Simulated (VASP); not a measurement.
# Yb2P2RuPt: phonons from a supercell, part 2 of 3

Wanted: whether Yb2P2RuPt is dynamically stable, and its vibrational spectrum. The cell is invented: it takes the structure of a Materials Project entry for YbPPt (space group 187 there), with some of its atoms replaced by other elements, volume scaled by an estimate. It may not be a known or stable phase.

VASP 6.6.1; PBE, 4f electrons in the core; plane waves and PAW (Pt, Yb_2, Ru, P); invented cell.

Still holding for the runs below: The data set Yb_2 holds the 4f electrons frozen in the core, so no f bands or f moments appear.

So far. Step 2 (Relax the host): The run ended after 10 ionic steps, 0.042 eV below its first step, once forces and stress met EDIFFG = -0.02. The relaxed cell has a = 4.016, c = 8.354 Å (conventional setting).

## (3) Tight relaxation

Force constants are second derivatives, so residual forces and stress must first be far smaller than in an ordinary relaxation. Mesh or cutoff differ from the step before, as the input shows, which can move the cell too.

INCAR reads:

```
SYSTEM = Yb2P2RuPt
PREC = Accurate
ENCUT = 350
EDIFF = 1E-08
NELM = 120
ISMEAR = 1
SIGMA = 0.2
LREAL = .FALSE.
ALGO = Fast
GGA = PE
NBANDS = 28
LORBIT = 11
LWAVE = .FALSE.
LCHARG = .FALSE.
KPAR = 4
IBRION = 1
NSW = 30
ISIF = 3
EDIFFG = -0.002
POTIM = 0.4
```

POSCAR reads:

```
Yb2P2RuPt
1.0
    4.0156038699      0.0000000046      0.0000000000
   -2.0078024271      3.4776149511      0.0000000000
    0.0000000000      0.0000000000      8.3539419161
Pt Yb Ru P
1 2 1 2
Direct
    0.3333333300      0.6666666700      0.0000000000
    0.0000000000      0.0000000000      0.2408631466
    0.0000000000      0.0000000000      0.7591368534
    0.3333333300      0.6666666700      0.5000000000
    0.6666666700      0.3333333300      0.5000000000
    0.6666666700      0.3333333300      0.0000000000
```

KPOINTS reads:

```
Automatic mesh
0
Gamma
10 10 4
0 0 0
```

The projector-augmented-wave data sets are Pt, Yb_2, Ru and P (PBE family, release 64).

The run is started by

```bash
$ mpirun -np 4 vasp_std
```

Output:

```text
[... set-up lines as in an earlier step ...]
 entering main loop
       N       E                     dE             d eps       ncg     rms          rms(c)
DAV:   1     0.207159103692E+03    0.20716E+03   -0.15638E+04  2352   0.111E+03
DAV:   2    -0.228903168174E+02   -0.23005E+03   -0.22127E+03  2704   0.293E+02
DAV:   3    -0.357713702741E+02   -0.12881E+02   -0.12467E+02  2920   0.581E+01
DAV:   4    -0.360224013698E+02   -0.25103E+00   -0.25020E+00  2744   0.838E+00
DAV:   5    -0.360276621904E+02   -0.52608E-02   -0.52595E-02  2824   0.128E+00    0.283E+01
RMM:   6    -0.352183088239E+02    0.80935E+00   -0.75012E+00  2352   0.115E+01    0.145E+01
RMM:   7    -0.356144244292E+02   -0.39612E+00   -0.22262E+00  2354   0.665E+00    0.857E+00
RMM:   8    -0.351479143122E+02    0.46651E+00   -0.15886E+00  2411   0.549E+00    0.548E+00
RMM:   9    -0.348623437835E+02    0.28557E+00   -0.34803E-01  2362   0.294E+00    0.788E-01
RMM:  10    -0.348560692760E+02    0.62745E-02   -0.37596E-02  2415   0.803E-01    0.519E-01
RMM:  11    -0.348542598909E+02    0.18094E-02   -0.13791E-02  2366   0.505E-01    0.185E-01
RMM:  12    -0.348541742600E+02    0.85631E-04   -0.33618E-03  2394   0.267E-01    0.123E-01
RMM:  13    -0.348542273003E+02   -0.53040E-04   -0.80579E-04  2401   0.140E-01    0.693E-02
RMM:  14    -0.348541208641E+02    0.10644E-03   -0.21953E-04  2447   0.651E-02    0.243E-02
RMM:  15    -0.348541200359E+02    0.82821E-06   -0.48815E-05  2601   0.327E-02    0.144E-02
RMM:  16    -0.348541199285E+02    0.10736E-06   -0.70598E-06  2551   0.135E-02    0.784E-03
RMM:  17    -0.348541192138E+02    0.71471E-06   -0.25261E-06  2581   0.799E-03    0.377E-03
RMM:  18    -0.348541191839E+02    0.29926E-07   -0.50247E-07  2420   0.296E-03    0.207E-03
RMM:  19    -0.348541191722E+02    0.11710E-07   -0.98101E-08  2109   0.154E-03    0.168E-03
RMM:  20    -0.348541191603E+02    0.11886E-07   -0.64345E-08  2001   0.974E-04    0.361E-04
RMM:  21    -0.348541191490E+02    0.11291E-07   -0.10887E-08  1422   0.571E-04    0.204E-04
RMM:  22    -0.348541191489E+02    0.70941E-10   -0.31089E-09  1407   0.298E-04
   1 F= -.34854119E+02 E0= -.34853447E+02  d E =-.348541E+02
 BRION: g(F)=  0.311E-02 g(S)=  0.192E-02
 bond charge predicted
       N       E                     dE             d eps       ncg     rms          rms(c)
DAV:   1    -0.348602657873E+02   -0.61466E-02   -0.32902E-01  2564   0.316E+00    0.329E-01
RMM:   2    -0.348625711782E+02   -0.23054E-02   -0.12138E-02  2353   0.596E-01    0.511E-01
RMM:   3    -0.348586252554E+02    0.39459E-02   -0.37268E-03  2352   0.365E-01    0.132E-01
RMM:   4    -0.348582399233E+02    0.38533E-03   -0.13443E-03  2352   0.189E-01    0.378E-02
RMM:   5    -0.348582404081E+02   -0.48474E-06   -0.19584E-04  2511   0.784E-02    0.225E-02
RMM:   6    -0.348582383296E+02    0.20785E-05   -0.36800E-05  2483   0.320E-02    0.737E-03
RMM:   7    -0.348582389381E+02   -0.60852E-06   -0.72115E-06  2593   0.133E-02    0.462E-03
RMM:   8    -0.348582391789E+02   -0.24084E-06   -0.12904E-06  2582   0.547E-03    0.183E-03
RMM:   9    -0.348582392597E+02   -0.80755E-07   -0.24253E-07  2272   0.262E-03    0.912E-04
RMM:  10    -0.348582392619E+02   -0.22546E-08   -0.73884E-08  1965   0.129E-03
   2 F= -.34858239E+02 E0= -.34857300E+02  d E =-.412011E-02
[...]
3 F= -.34861305E+02 E0= -.34860118E+02  d E =-.306601E-02
[...]
4 F= -.34863487E+02 E0= -.34861979E+02  d E =-.218148E-02
[...]
5 F= -.34864167E+02 E0= -.34862578E+02  d E =-.680201E-03
[...]
6 F= -.34865243E+02 E0= -.34863426E+02  d E =-.107575E-02
[...]
7 F= -.34865323E+02 E0= -.34863459E+02  d E =-.799488E-04
[...]
8 F= -.34865320E+02 E0= -.34863467E+02  d E =0.240189E-05
 BRION: g(F)=  0.177E-05 g(S)=  0.448E-06 retain N=  2 mean eig= 1.13
 eig:   1.133  1.133
 bond charge predicted
       N       E                     dE             d eps       ncg     rms          rms(c)
DAV:   1    -0.348653302121E+02   -0.99774E-05   -0.53116E-03  2404   0.360E-01    0.316E-02
RMM:   2    -0.348653941944E+02   -0.63982E-04   -0.19269E-04  2355   0.725E-02    0.622E-02
RMM:   3    -0.348653265864E+02    0.67608E-04   -0.68774E-05  2352   0.487E-02    0.102E-02
RMM:   4    -0.348653257879E+02    0.79856E-06   -0.86476E-06  2357   0.178E-02    0.402E-03
RMM:   5    -0.348653258832E+02   -0.95323E-07   -0.25972E-06  2417   0.840E-03    0.156E-03
RMM:   6    -0.348653260122E+02   -0.12904E-06   -0.43843E-07  2464   0.355E-03    0.831E-04
RMM:   7    -0.348653260934E+02   -0.81141E-07   -0.89034E-08  2065   0.144E-03    0.230E-04
RMM:   8    -0.348653260987E+02   -0.53647E-08   -0.14286E-08  1461   0.671E-04
   9 F= -.34865326E+02 E0= -.34863462E+02  d E =-.585601E-05
 BRION: g(F)=  0.430E-08 g(S)=  0.340E-08 retain N=  2 mean eig= 2.09
 eig:   1.250  2.939
 reached required accuracy - stopping structural energy minimisation
```

It took 3.4 min on 4 MPI ranks of Intel Xeon 6975P-C (Granite Rapids), shared host; peak memory 1.1 GiB.

Parts of OUTCAR (step 3):

```text
  LATTYP: Found a hexagonal cell.
 ALAT       =     4.0156038699
 C/A-ratio  =     2.0803700232

The static configuration has the point symmetry D_3h.

 Found     42 irreducible k-points:

   k-points           NKPTS =     42   k-points in BZ     NKDIM =     42   number of bands    NBANDS=     28

   dimension x,y,z NGX =    28 NGY =   28 NGZ =   54
   dimension x,y,z NGXF=    56 NGYF=   56 NGZF=  108

   ENCUT  =  350.0 eV  25.72 Ry    5.07 a.u.   6.13  6.13 12.74*2*pi/ulx,y,z

   NELECT =      44.0000    total number of electrons

 E-fermi :   5.7652

 k-point     1 :       0.0000    0.0000    0.0000
  band No.  band energies     occupation
    ...
     16       2.5740      2.00000
     17       4.0604      2.00000
     18       4.3912      2.00000
     19       4.3912      2.00000
     20       4.5511      2.00000
     21       7.2080     -0.00000
     22       7.7201     -0.00000
     23       7.7201     -0.00000
     24       9.0689     -0.00000
     25       9.1241     -0.00000
    ...

 k-point     2 :       0.1000    0.0000    0.0000
  band No.  band energies     occupation
    ...
     16       2.6124      2.00000
     17       3.8671      2.00000
     18       4.3712      2.00000
     19       4.5724      2.00000
     20       4.6940      2.00000
     21       6.6183     -0.00000
     22       7.4704     -0.00000
     23       7.8495     -0.00000
     24       8.1305     -0.00000
     25       8.4974     -0.00000
    ...

  Total       -0.0003661     -0.0003661     -0.0005102      0.0000000     -0.0000000      0.0000000
  in kB       -0.0050229     -0.0050229     -0.0069996      0.0000000     -0.0000000      0.0000000
  external PRESSURE =      -0.0056818 kB  Pullay stress =       0.0000000 kB

  energy-cutoff  :      350.00
  volume of cell :      116.78
      direct lattice vectors                 reciprocal lattice vectors
     4.004910148  0.000000006  0.000000000     0.249693492  0.144160640  0.000000000
    -2.002455564  3.468353916  0.000000000    -0.000000000  0.288321210 -0.000000000
    -0.000000000  0.000000000  8.407066668    -0.000000000 -0.000000000  0.118947552

 POSITION                                       TOTAL-FORCE (eV/Angst)
 -----------------------------------------------------------------------------------
     -0.00000      2.31224      0.00000         0.000000     -0.000000      0.000000
     -0.00000      0.00000      2.07227        -0.000000      0.000000     -0.000236
     -0.00000      0.00000      6.33480        -0.000000      0.000000      0.000236
     -0.00000      2.31224      4.20353        -0.000000      0.000000      0.000000
      2.00245      1.15612      4.20353        -0.000000      0.000000      0.000000
      2.00245      1.15612      0.00000        -0.000000     -0.000000      0.000000
 -----------------------------------------------------------------------------------
    total drift:                                0.000006     -0.000002     -0.000000

  FREE ENERGIE OF THE ION-ELECTRON SYSTEM (eV)
  ---------------------------------------------------
  free  energy   TOTEN  =       -34.8653260987 eV

  energy  without entropy=      -34.8597349925  energy(sigma->0) =      -34.86346240

 total charge
# of ion       s       p       d       tot
------------------------------------------
    1        0.790   0.655   8.210   9.655
    2        0.307   6.533   0.602   7.443
    3        0.307   6.533   0.602   7.443
    4        0.611   0.539   6.919   8.069
    5        1.021   1.452   0.000   2.474
    6        1.007   1.470   0.000   2.477
--------------------------------------------------
tot          4.044  17.183  16.333  37.559

[... 2 parts as in an earlier step ...]

[... 7 further parts left out ...]
```

Step by step:

```csv
step,energy less that of the first step (eV),largest force (eV/Å),pressure (GPa),volume (Å³)
1,0.0000,0.2006,-0.07,116.66
2,-0.0041,0.1696,0.19,116.54
3,-0.0072,0.1230,-0.17,116.98
4,-0.0094,0.0869,-0.02,116.89
5,-0.0100,0.0687,-0.03,116.89
6,-0.0111,0.0184,0.02,116.79
7,-0.0112,0.0024,-0.01,116.80
8,-0.0112,0.0048,0.00,116.79
9,-0.0112,0.0002,0.00,116.78
```

| conventional cell, symmetrised | before | after | change |
| --- | --- | --- | --- |
| a (Å) | 4.016 | 4.005 | -0.3 % |
| b (Å) | 4.016 | 4.005 | -0.3 % |
| c (Å) | 8.354 | 8.407 | +0.6 % |
| volume (Å³/atom) | 19.44 | 19.46 | +0.1 % |

The atoms that moved most (Å, as changes of fractional coordinates times the final cell):

```csv
atom,dx,dy,dz,length
Yb3,0.000,0.000,-0.047,0.047
Yb2,0.000,0.000,0.047,0.047
```

Final coordinates:

```cif
data_structure
_symmetry_space_group_name_H-M 'P 1'
_symmetry_Int_Tables_number 1
_cell_length_a 4.0049
_cell_length_b 4.0049
_cell_length_c 8.4071
_cell_angle_alpha 90.000
_cell_angle_beta 90.000
_cell_angle_gamma 120.000
_cell_volume 116.78
loop_
_atom_site_label
_atom_site_type_symbol
_atom_site_fract_x
_atom_site_fract_y
_atom_site_fract_z
_atom_site_occupancy
Pt1 Pt 0.33333 0.66667 0.00000 1
Yb2 Yb 0.00000 0.00000 0.24649 1
Yb3 Yb 0.00000 0.00000 0.75351 1
Ru4 Ru 0.33333 0.66667 0.50000 1
P5 P 0.66667 0.33333 0.50000 1
P6 P 0.66667 0.33333 0.00000 1
```

This step gave:

```yaml
electronic_cycles: 101
free_energy_toten: -34.87 eV
energy_at_zero_smearing: -34.86 eV
fermi_energy: 5.765 eV
pressure: -5.68e-4 GPa
```

The run ended after 9 ionic steps, 0.011 eV below its first step, once forces and stress met EDIFFG = -0.002.

## (4) Force constants in the supercell

System of this step: Yb2P2RuPt. The structure is hexagonal, space group P-6m2 (No. 187). The conventional cell has a = 4.005 Å, b = 4.005 Å, c = 8.407 Å, α = 90.00°, β = 90.00°, γ = 120.00°. Pt has 3 P at 2.31 Å and 6 Yb at 3.10 Å nearest. Nearest to Yb lie 3 Pt at 3.10 Å and 6 P at 3.10 to 3.14 Å and 3 Ru at 3.14 Å. Ru has 3 P at 2.31 Å and 6 Yb at 3.14 Å nearest. Nearest to P lie 3 Ru at 2.31 Å and 6 Yb at 3.14 Å. P has 3 Pt at 2.31 Å and 6 Yb at 3.10 Å nearest. it takes the structure of a Materials Project entry for YbPPt (space group 187 there), with some of its atoms replaced by other elements, volume scaled by an estimate. Farther neighbours are not listed.

Each independent atom is moved by 0.015 Å both ways; the forces give the force constants out to half the supercell.

INCAR reads:

```
SYSTEM = Yb2P2RuPt
PREC = Accurate
ENCUT = 350
EDIFF = 1E-07
NELM = 120
ISMEAR = 1
SIGMA = 0.2
LREAL = .FALSE.
ALGO = Fast
GGA = PE
NBANDS = 112
LWAVE = .FALSE.
LCHARG = .FALSE.
KPAR = 4
IBRION = 6
NSW = 1
NFREE = 2
POTIM = 0.015
ISIF = 0
ADDGRID = .TRUE.
```

POSCAR reads:

```
Yb2P2RuPt
1.0
    8.0098202960      0.0000000122      0.0000000000
   -4.0049111270      6.9367078312      0.0000000000
    0.0000000000      0.0000000000      8.4070666679
Pt Yb Ru P
4 8 4 8
Direct
    0.1666666650      0.3333333350      0.0000000000
    0.1666666650      0.8333333350      0.0000000000
    0.6666666650      0.3333333350      0.0000000000
    0.6666666650      0.8333333350      0.0000000000
    0.0000000000      0.0000000000      0.2464914898
    0.0000000000      0.5000000000      0.2464914898
    0.5000000000      0.0000000000      0.2464914898
    0.5000000000      0.5000000000      0.2464914898
    0.0000000000      0.0000000000      0.7535085102
    0.0000000000      0.5000000000      0.7535085102
    0.5000000000      0.0000000000      0.7535085102
    0.5000000000      0.5000000000      0.7535085102
    0.1666666650      0.3333333350      0.5000000000
    0.1666666650      0.8333333350      0.5000000000
    0.6666666650      0.3333333350      0.5000000000
    0.6666666650      0.8333333350      0.5000000000
    0.3333333350      0.1666666650      0.5000000000
    0.3333333350      0.6666666650      0.5000000000
    0.8333333350      0.1666666650      0.5000000000
    0.8333333350      0.6666666650      0.5000000000
    0.3333333350      0.1666666650      0.0000000000
    0.3333333350      0.6666666650      0.0000000000
    0.8333333350      0.1666666650      0.0000000000
    0.8333333350      0.6666666650      0.0000000000
```

KPOINTS reads:

```
Automatic mesh
0
Gamma
5 5 4
0 0 0
```

The run is started by

```bash
$ mpirun -np 4 vasp_std
```

Output:

```text
[banner, memory and clock lines left out]
running    4 mpi-ranks, on    1 nodes
 distrk:  each k-point on    1 cores,    4 groups
 distr:  one band on    1 cores,    1 groups

 POSCAR found type information on POSCAR PtYbRuP
 POSCAR found :  4 types and      24 ions
|                                                                             |
|               ----> ADVICE to this user running VASP <----                  |
|                                                                             |
|     You have a (more or less) 'large supercell' and for larger cells it     |
|     might be more efficient to use real-space projection operators.         |
|     Therefore, try LREAL= Auto in the INCAR file.                           |
|     Mind: For very accurate calculation, you might also keep the            |
|     reciprocal projection scheme (i.e. LREAL=.FALSE.).                      |
|                                                                             |

 LDA part: xc-table for (Slater+PW92), standard interpolation
 POSCAR, INCAR and KPOINTS ok, starting setup
 FFT: planning ... GRIDC
 FFT: planning ... GRID_SOFT
 FFT: planning ... GRID
 WAVECAR not read
 entering main loop
       N       E                     dE             d eps       ncg     rms          rms(c)
DAV:   1     0.999403297989E+03    0.99940E+03   -0.58460E+04  3360   0.111E+03
DAV:   2    -0.490220607091E+02   -0.10484E+04   -0.97783E+03  3576   0.320E+02
DAV:   3    -0.141140750543E+03   -0.92119E+02   -0.86688E+02  4136   0.809E+01
DAV:   4    -0.144361392048E+03   -0.32206E+01   -0.31773E+01  3784   0.145E+01
DAV:   5    -0.144447346984E+03   -0.85955E-01   -0.85783E-01  4312   0.250E+00    0.563E+01
RMM:   6    -0.142032153383E+03    0.24152E+01   -0.33362E+01  3360   0.119E+01    0.301E+01
RMM:   7    -0.144059606329E+03   -0.20275E+01   -0.14850E+01  3360   0.858E+00    0.198E+01
RMM:   8    -0.140465175431E+03    0.35944E+01   -0.78018E+00  3381   0.635E+00    0.103E+01
RMM:   9    -0.139483906405E+03    0.98127E+00   -0.84489E-01  3361   0.251E+00    0.199E+00
RMM:  10    -0.139465450135E+03    0.18456E-01   -0.87662E-02  3449   0.754E-01    0.109E+00
RMM:  11    -0.139461705516E+03    0.37446E-02   -0.38945E-02  3430   0.422E-01    0.353E-01
RMM:  12    -0.139461995158E+03   -0.28964E-03   -0.59482E-03  3665   0.191E-01    0.198E-01
RMM:  13    -0.139462082635E+03   -0.87477E-04   -0.13129E-03  3420   0.967E-02    0.987E-02
RMM:  14    -0.139462070133E+03    0.12502E-04   -0.46001E-04  3578   0.560E-02    0.548E-02
RMM:  15    -0.139462050595E+03    0.19538E-04   -0.12668E-04  3741   0.264E-02    0.297E-02
RMM:  16    -0.139462047208E+03    0.33868E-05   -0.21257E-05  3700   0.126E-02    0.938E-03
RMM:  17    -0.139462046567E+03    0.64158E-06   -0.51920E-06  3456   0.544E-03    0.552E-03
RMM:  18    -0.139462046298E+03    0.26838E-06   -0.12166E-06  3075   0.233E-03    0.234E-03
RMM:  19    -0.139462046281E+03    0.17064E-07   -0.20691E-07  2149   0.104E-03
   1 F= -.13946205E+03 E0= -.13945459E+03  d E =-.223595E-01
 Found    10 degrees of freedom:
 Finite differences POTIM= 0.01500 DOF=  10
 bond charge predicted
       N       E                     dE             d eps       ncg     rms          rms(c)
DAV:   1    -0.139459306527E+03    0.27398E-02   -0.12357E+00  9144   0.197E+00    0.220E-01
RMM:   2    -0.139460476376E+03   -0.11698E-02   -0.13114E-02  8737   0.295E-01    0.958E-02
RMM:   3    -0.139460643229E+03   -0.16685E-03   -0.21120E-03  8802   0.112E-01    0.593E-02
RMM:   4    -0.139460679677E+03   -0.36448E-04   -0.52372E-04  9013   0.512E-02    0.581E-02
RMM:   5    -0.139460631787E+03    0.47891E-04   -0.13175E-04  8760   0.284E-02    0.152E-02
RMM:   6    -0.139460633555E+03   -0.17682E-05   -0.39171E-05  9112   0.147E-02    0.934E-03
RMM:   7    -0.139460633359E+03    0.19547E-06   -0.10744E-05  8378   0.780E-03    0.699E-03
RMM:   8    -0.139460632588E+03    0.77144E-06   -0.26864E-06  7970   0.389E-03    0.238E-03
RMM:   9    -0.139460632608E+03   -0.20131E-07   -0.10913E-06  7743   0.215E-03    0.117E-03
RMM:  10    -0.139460632602E+03    0.57807E-08   -0.20748E-07  5822   0.111E-03
   2 F= -.13946063E+03 E0= -.13945318E+03  d E =-.223657E-01
[... from here on, the cycles between the ionic steps are left out ...]
   3 F= -.13946063E+03 E0= -.13945318E+03  d E =-.223659E-01
   4 F= -.13946174E+03 E0= -.13945430E+03  d E =-.223447E-01
   5 F= -.13946174E+03 E0= -.13945430E+03  d E =-.223445E-01
   6 F= -.13946167E+03 E0= -.13945422E+03  d E =-.223598E-01
   7 F= -.13946167E+03 E0= -.13945422E+03  d E =-.223605E-01
   8 F= -.13946155E+03 E0= -.13945398E+03  d E =-.226924E-01
   9 F= -.13946155E+03 E0= -.13945422E+03  d E =-.219965E-01
  10 F= -.13946104E+03 E0= -.13945359E+03  d E =-.223325E-01
  11 F= -.13946104E+03 E0= -.13945359E+03  d E =-.223324E-01
  12 F= -.13946155E+03 E0= -.13945410E+03  d E =-.223523E-01
  13 F= -.13946155E+03 E0= -.13945410E+03  d E =-.223519E-01
  14 F= -.13946092E+03 E0= -.13945348E+03  d E =-.223184E-01
  15 F= -.13946092E+03 E0= -.13945348E+03  d E =-.223188E-01
  16 F= -.13946179E+03 E0= -.13945434E+03  d E =-.223533E-01
  17 F= -.13946179E+03 E0= -.13945434E+03  d E =-.223534E-01
  18 F= -.13946043E+03 E0= -.13945296E+03  d E =-.224088E-01
  19 F= -.13946043E+03 E0= -.13945296E+03  d E =-.224087E-01
  20 F= -.13946187E+03 E0= -.13945442E+03  d E =-.223507E-01
 Finite differences progress:
  Degree of freedom:  10/ 10
  Displacement:        1/  2
  Total:              19/ 20
 bond charge predicted
       N       E                     dE             d eps       ncg     rms          rms(c)
DAV:   1    -0.139461146326E+03    0.72154E-03   -0.44318E-01  3816   0.112E+00    0.236E-01
RMM:   2    -0.139461823841E+03   -0.67752E-03   -0.10644E-02  3808   0.230E-01    0.112E-01
RMM:   3    -0.139461853336E+03   -0.29495E-04   -0.13181E-03  3820   0.864E-02    0.726E-02
RMM:   4    -0.139461902085E+03   -0.48749E-04   -0.30916E-04  3931   0.413E-02    0.561E-02
RMM:   5    -0.139461866136E+03    0.35949E-04   -0.84176E-05  3851   0.238E-02    0.219E-02
RMM:   6    -0.139461867584E+03   -0.14481E-05   -0.20772E-05  4290   0.102E-02    0.506E-03
RMM:   7    -0.139461867873E+03   -0.28881E-06   -0.35103E-06  3911   0.421E-03    0.259E-03
RMM:   8    -0.139461867935E+03   -0.61596E-07   -0.69981E-07  3119   0.194E-03
  21 F= -.13946187E+03 E0= -.13945442E+03  d E =-.223507E-01
 Finite differences progress:
  Degree of freedom:  10/ 10
  Displacement:        2/  2
  Total:              20/ 20
```

Wall time 1.6 h (4 MPI ranks); peak memory 7.8 GiB; 6.5 h of CPU time.

[end of part 2 of 3]

[Lines on the potential files, build, host, timing and source positions are cut from VASP's logs without a mark.]

[Logs are printed without paths, hosts, clocks, repeated set-up lines and the standing remarks that a program may print on its own settings, such as how far it seeks lower states.]

[Hosts, paths, dates, database ids (printed as entryN), source tags and the programs' standing remarks are cut or masked in the printed files.]

[Runs that stopped without an error message from VASP are left out.]
